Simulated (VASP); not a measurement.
# CsH3O2 (I4_1/amd) in VASP: electric field gradients with r2SCAN

Aim: the electric field gradients of CsH3O2 with r2SCAN.

Program: VASP 6.6.1. These are calculated values, not measurements. Logs are shortened: lines on timing, memory, paths and dates and some standing lists are left out, and cuts for length are marked.

### Step 1. The cell of the first run

The structure is tetragonal, space group I4_1/amd (No. 141). Conventional cell: a = 4.381 Å, b = 4.381 Å, c = 15.465 Å, α = 90.00°, β = 90.00°, γ = 90.00°. Within 4.1 Å of Cs (site symmetry -4m2) lie 12 H at 3.10 to 3.12 Å and 12 O at 3.35 to 3.39 Å. H (site symmetry -4m2) has 2 O at 1.28 Å within 1.7 Å. H (site symmetry 2/m) has 2 O at 1.28 Å within 1.7 Å. Within 1.7 Å of O (site symmetry 2mm) lie 3 H at 1.28 Å.

### Step 2. Electric field gradients, r2SCAN

The input, POSCAR:

```
CsH3O2
1.0
   -2.1904400000      2.1904400000      7.7326200000
    2.1904400000     -2.1904400000      7.7326200000
    2.1904400000      2.1904400000     -7.7326200000
Cs H O
2 6 4
Direct
    0.7500000000      0.2500000000      0.5000000000
    0.0000000000      0.0000000000      0.0000000000
    0.5000000000      0.5000000000      0.0000000000
    0.2500000000      0.7500000000      0.5000000000
    0.3750000000      0.6250000000      0.7500000000
    0.3750000000      0.1250000000      0.7500000000
    0.8750000000      0.6250000000      0.2500000000
    0.3750000000      0.6250000000      0.2500000000
    0.5826090744      0.5826090744      0.0000000000
    0.3326090744      0.8326090744      0.5000000000
    0.1673909256      0.6673909256      0.5000000000
    0.4173909256      0.4173909256      0.0000000000
```

The input, INCAR.step1:

```
SYSTEM = CsH3O2
PREC = Accurate
ENCUT = 520
ISMEAR = -1
SIGMA = 0.02
LREAL = .False.
LASPH = .True.
NELM = 100
NBANDS = 36
GGA = PE
ALGO = Normal
EDIFF = 1E-4
LWAVE = .True.
LCHARG = .False.
```

The input, INCAR.step2:

```
SYSTEM = CsH3O2
PREC = Accurate
ENCUT = 520
EDIFF = 1E-8
ISMEAR = -1
SIGMA = 0.02
LREAL = .False.
LASPH = .True.
NELM = 100
ALGO = Normal
ISIF = 2
LWAVE = .False.
LCHARG = .False.
METAGGA = R2SCAN
LMIXTAU = .True.
LEFG = .True.
NBANDS = 36
ISTART = 1
```

The input, KPOINTS:

```
Automatic mesh
0
Gamma
  7 7 7
  0 0 0
```

Potentials or basis: VASP PAW PBE potentials, release 64 (Cs_sv, H, O).

The run is started by

```
$ cat potpaw_PBE.64/Cs_sv/POTCAR potpaw_PBE.64/H/POTCAR potpaw_PBE.64/O/POTCAR > POTCAR
$ cp INCAR.step1 INCAR
$ mpirun -np 1 vasp_std > vasp.out
$ cp INCAR.step2 INCAR
$ mpirun -np 1 vasp_std > vasp.out
```

OUTCAR:

```text
SYSTEM = CsH3O2
   PREC = Accurate
   ENCUT = 520
   EDIFF = 1E-8
   ISMEAR = -1
   LREAL = .False.
   LASPH = .True.
   NELM = 100
   ISIF = 2
   METAGGA = R2SCAN
   ISTART = 1

 ion  position               nearest neighbor table
   1  0.750  0.250  0.500-
   2  0.000  0.000  0.000-
   3  0.500  0.500  0.000-   9 1.28  12 1.28
   4  0.250  0.750  0.500-  10 1.28  11 1.28
   5  0.375  0.625  0.750-   9 1.28  11 1.28
   6  0.375  0.125  0.750-  10 1.28  12 1.28
   7  0.875  0.625  0.250-   9 1.28  11 1.28
   8  0.375  0.625  0.250-  10 1.28  12 1.28
   9  0.583  0.583  0.000-   5 1.28   7 1.28   3 1.28
  10  0.333  0.833  0.500-   8 1.28   6 1.28   4 1.28
  11  0.167  0.667  0.500-   5 1.28   7 1.28   4 1.28
  12  0.417  0.417  0.000-   8 1.28   6 1.28   3 1.28

  LATTYP: Found a body centered tetragonal cell.
 ALAT       =     4.3808800000
 C/A-ratio  =     3.5301674549

  Lattice vectors:

 A1 = (  -2.1904400000,   2.1904400000,   7.7326200000)
 A2 = (   2.1904400000,  -2.1904400000,   7.7326200000)
 A3 = (   2.1904400000,   2.1904400000,  -7.7326200000)

Analysis of symmetry for initial positions (statically):
=====================================================================
 Subroutine PRICEL returns:
 Original cell was already a primitive cell.

 Routine SETGRP: Setting up the symmetry group for a
 body centered tetragonal supercell.

 Subroutine GETGRP returns: Found 16 space group operations
 (whereof  8 operations were pure point group operations)
 out of a pool of 16 trial point group operations.

The static configuration has the point symmetry D_2d.
 The point group associated with its full space group is D_4h.

Analysis of symmetry for dynamics (positions and initial velocities):
=====================================================================
 Subroutine PRICEL returns:
 Original cell was already a primitive cell.

 Routine SETGRP: Setting up the symmetry group for a
 body centered tetragonal supercell.

 Subroutine GETGRP returns: Found 16 space group operations
 (whereof  8 operations were pure point group operations)
 out of a pool of 16 trial point group operations.

The dynamic configuration has the point symmetry D_2d.
 The point group associated with its full space group is D_4h.

 Subroutine INISYM returns: Found 16 space group operations
 (whereof  8 operations are pure point group operations),
 and found     1 'primitive' translations

----------------------------------------------------------------------------------------

                                     Primitive cell

  volume of cell :     148.4053

  direct lattice vectors                    reciprocal lattice vectors
    -2.190440000  2.190440000  7.732620000     0.000000000  0.228264641  0.064661137
     2.190440000 -2.190440000  7.732620000     0.228264641  0.000000000  0.064661137
     2.190440000  2.190440000 -7.732620000     0.228264641  0.228264641  0.000000000

  length of vectors
     8.330034025  8.330034025  8.330034025     0.237246304  0.237246304  0.322814951

  position of ions in fractional coordinates (direct lattice)
     0.750000000  0.250000000  0.500000000
     0.000000000  0.000000000  0.000000000
     0.500000000  0.500000000  0.000000000
     0.250000000  0.750000000  0.500000000
     0.375000000  0.625000000  0.750000000
     0.375000000  0.125000000  0.750000000
     0.875000000  0.625000000  0.250000000
     0.375000000  0.625000000  0.250000000
     0.582609074  0.582609074  0.000000000
     0.332609074  0.832609074  0.500000000
     0.167390926  0.667390926  0.500000000
     0.417390926  0.417390926  0.000000000

  ion indices of the primitive-cell ions
   primitive index   ion index
                 1           1
                 2           2
[... 102 lines left out ...]
     AMIX_MAG =   1.60;   BMIX_MAG =  1.00
  volume/ion in A,a.u.               =      12.37        83.46
  Fermi-wavevector in a.u.,A,eV,Ry     =   1.123756  2.123591 17.181819  1.262828
  Thomas-Fermi vector in A             =   2.260424
   LORBIT       =      0    0 simple, 1 ext, 2 COOP (PROOUT), +10 PAW based schemes
   METAGGA = R2SCAN    functional components
   LHFCALC =     F    Hartree Fock is set to
   AEXX    =    0.0000 exact exchange contribution
   IVDW    =     0    specifies the selected vdW correction
   LEPSILON=     F    determine dielectric tensor
   LRPA    =     F    only Hartree local field effects (RPA)
 non-spin polarized calculation
  energy-cutoff  :      520.00
  volume of cell :      148.41
 maximum number of plane-waves:      4025
 NGX is ok and might be reduce to    64
   NGX = 31   NGY = 31   NGZ = 31

 number of electron      47.9999999 magnetization

 Free energy of the ion-electron system (eV)
  ---------------------------------------------------
  ext. energy  EPLUGINS =         0.00000000
  ---------------------------------------------------
  free energy    TOTEN  =      -108.75595970 eV

  energy without entropy =     -108.75595970  energy(sigma->0) =     -108.75595970

 E-fermi :   0.1263     XC(G=0):  -9.3057

 val. band max:       -0.3528197186   @ k =  -0.4286  -0.4286   0.4286
 cond. band min:       4.6908355848   @ k =   0.0000   0.0000   0.0000
 fundamental gap:      5.0436553034
 Fermi energy:         0.1263442687

 k-point     1 :       0.0000    0.0000    0.0000
  band No.  band energies     occupation
      1     -20.8682      2.00000
      2     -20.6935      2.00000
      3     -19.0883      2.00000
      4     -18.5574      2.00000
      5     -17.6641      2.00000
      6     -16.6130      2.00000
[... 925 lines left out ...]
     35      10.1759      0.00000
     36      10.4875      0.00000

 [... further k-points ...]

------------------------ aborting loop because EDIFF is reached ----------------------------------------

  FORCE on cell =-STRESS in cart. coord.  units (eV):
  Direction    XX          YY          ZZ          XY          YZ          ZX
  --------------------------------------------------------------------------------------
  -------------------------------------------------------------------------------------
  Total       -5.1416664     -5.1416664    -10.9545114      0.0000000     -0.0000000      0.0000000
  in kB      -55.5092158    -55.5092158   -118.2644487      0.0000000     -0.0000000      0.0000000
  external PRESSURE =     -76.4276268 kB  Pullay stress =       0.0000000 kB

 VOLUME and BASIS-vectors are now :
 -----------------------------------------------------------------------------
  energy-cutoff  :      520.00
  volume of cell :      148.41
      direct lattice vectors                 reciprocal lattice vectors
    -2.190440000  2.190440000  7.732620000     0.000000000  0.228264641  0.064661137
     2.190440000 -2.190440000  7.732620000     0.228264641  0.000000000  0.064661137
     2.190440000  2.190440000 -7.732620000     0.228264641  0.228264641  0.000000000

 POSITION                                       TOTAL-FORCE (eV/Angst)
 -----------------------------------------------------------------------------------
      0.00000      2.19044      3.86631        -0.000000     -0.000000      0.000000
      0.00000      0.00000      0.00000        -0.000000     -0.000000      0.000000
      0.00000      0.00000      7.73262        -0.000000     -0.000000      0.000000
      2.19044      0.00000      3.86631        -0.000000     -0.000000      0.000000
      2.19044      1.09522      1.93316        -0.000000     -0.000000      0.000000
      1.09522      2.19044     -1.93315        -0.000000     -0.000000      0.000000
      0.00000      1.09522      9.66578        -0.000000     -0.000000      0.000000
      1.09522     -0.00000      5.79946        -0.000000     -0.000000      0.000000
      0.00000      0.00000      9.01019        -0.000000      0.000000      0.018315
      2.19044      0.00000      5.14388         0.000000     -0.000000      0.018315
      2.19044      0.00000      2.58874         0.000000     -0.000000     -0.018315
      0.00000      0.00000      6.45505        -0.000000      0.000000     -0.018315
 -----------------------------------------------------------------------------------
    total drift:                               -0.000000     -0.000000      0.000000

  FREE ENERGIE OF THE ION-ELECTRON SYSTEM (eV)
  ---------------------------------------------------
  free  energy   TOTEN  =      -108.7559596959 eV

  energy  without entropy=     -108.7559596958  energy(sigma->0) =     -108.75595970

 Electric field gradients (V/A^2)
---------------------------------------------------------------------
 ion       V_xx      V_yy      V_zz      V_xy      V_xz      V_yz
---------------------------------------------------------------------
   1      -3.199    -3.199     6.399    -0.000    -0.000    -0.000
   2      -3.199    -3.199     6.399    -0.000    -0.000    -0.000
   3       1.723     1.723    -3.445    -0.000     0.000     0.000
   4       1.723     1.723    -3.445    -0.000     0.000     0.000
   5       0.337    -1.551     1.214     0.000     0.000     2.910
   6      -1.551     0.337     1.214     0.000    -2.910     0.000
   7       0.337    -1.551     1.214     0.000     0.000    -2.910
   8      -1.551     0.337     1.214     0.000     2.910     0.000
   9     -88.402    41.719    46.683    -0.001    -0.001    -0.001
  10      41.719   -88.402    46.683    -0.001    -0.001    -0.001
  11     -88.402    41.719    46.683    -0.001    -0.001    -0.001
  12      41.719   -88.402    46.683    -0.001    -0.001    -0.001
---------------------------------------------------------------------

 Electric field gradients after diagonalization (V/A^2)
 (convention: |V_zz| > |V_xx| > |V_yy|)
----------------------------------------------------------------------
 ion       V_xx      V_yy      V_zz     asymmetry (V_yy - V_xx)/ V_zz
----------------------------------------------------------------------
   1      -3.200    -3.199     6.399       0.000
   2      -3.200    -3.199     6.399       0.000
   3       1.723     1.722    -3.445       0.000
   4       1.723     1.722    -3.445       0.000
   5       3.054     0.337    -3.390       0.801
   6       3.053     0.337    -3.390       0.801
   7       3.053     0.337    -3.390       0.801
   8       3.054     0.337    -3.390       0.801
   9      46.683    41.719   -88.402       0.056
  10      46.683    41.719   -88.402       0.056
  11      46.683    41.719   -88.402       0.056
  12      46.683    41.719   -88.402       0.056
----------------------------------------------------------------------

           NMR quadrupolar parameters

 Cq : quadrupolar parameter    Cq=e*Q*V_zz/h
 eta: asymmetry parameters     (V_yy - V_xx)/ V_zz
 Q  : nuclear electric quadrupole moment in mb (millibarn)
----------------------------------------------------------------------
 ion       Cq(MHz)       eta       Q (mb)
----------------------------------------------------------------------
   1       0.015       0.000       1.000
   2       0.015       0.000       1.000
   3      -0.008       0.000       1.000
   4      -0.008       0.000       1.000
   5      -0.008       0.801       1.000
   6      -0.008       0.801       1.000
   7      -0.008       0.801       1.000
   8      -0.008       0.801       1.000
   9      -0.214       0.056       1.000
  10      -0.214       0.056       1.000
  11      -0.214       0.056       1.000
  12      -0.214       0.056       1.000
----------------------------------------------------------------------
```

Wall time 32 min (1 thread of Intel Xeon Platinum 8559C (Emerald Rapids), shared host); peak memory 0.72 GiB.

What came out:

```
Free energy                             : -108.7560 eV
Pressure                                : -7.6 GPa
Largest force                           : 0.018 eV/Å
Band gap on the k mesh                  : 5.04 eV (least direct gap 5.20 eV)
Largest electric field gradient by atom : Cs +6.4; H -3.4; O -88.4 V/Å²
```

Forces on the atoms (eV/Å):
```
Cs   0.000  0.000  0.000
Cs   0.000  0.000  0.000
H    0.000  0.000  0.000
H    0.000  0.000  0.000
H    0.000  0.000  0.000
H    0.000  0.000  0.000
H    0.000  0.000  0.000
H    0.000  0.000  0.000
O    0.000  0.000  0.018
O    0.000  0.000  0.018
O    0.000  0.000 -0.018
O    0.000  0.000 -0.018
```

Levels at points of the mesh, in eV from the valence-band top:
```
           k point  band 20  band 21  band 22  band 23  band 24  band 25  band 26  band 27  band 28  band 29
(0.00, 0.00, 0.00)    -0.65    -0.38    -0.38    -0.16    -0.16     5.04     5.94     6.10     6.78     6.98
```

Electric field gradients, principal values (V/Å²):
| atom | least | middle | greatest (by size) |
| --- | --- | --- | --- |
| 1 Cs | -3.199 | -3.200 | 6.399 |
| 2 Cs | -3.199 | -3.200 | 6.399 |
| 3 H | 1.722 | 1.723 | -3.445 |
| 4 H | 1.722 | 1.723 | -3.445 |
| 5 H | 0.337 | 3.054 | -3.390 |
| 6 H | 0.337 | 3.053 | -3.390 |
| 7 H | 0.337 | 3.053 | -3.390 |
| 8 H | 0.337 | 3.054 | -3.390 |
| 9 O | 41.719 | 46.683 | -88.402 |
| 10 O | 41.719 | 46.683 | -88.402 |
| 11 O | 41.719 | 46.683 | -88.402 |
| 12 O | 41.719 | 46.683 | -88.402 |

Caveat: the stress differs along the axes, from -12 to -6 GPa; without QUAD_EFG the Cq values of the log hold for a quadrupole moment of 1 mb, not for the nuclei; the PAW data sets were made with another functional, which shifts forces and pressure a little; spin-orbit coupling is left out, which moves the levels of the heavy elements.
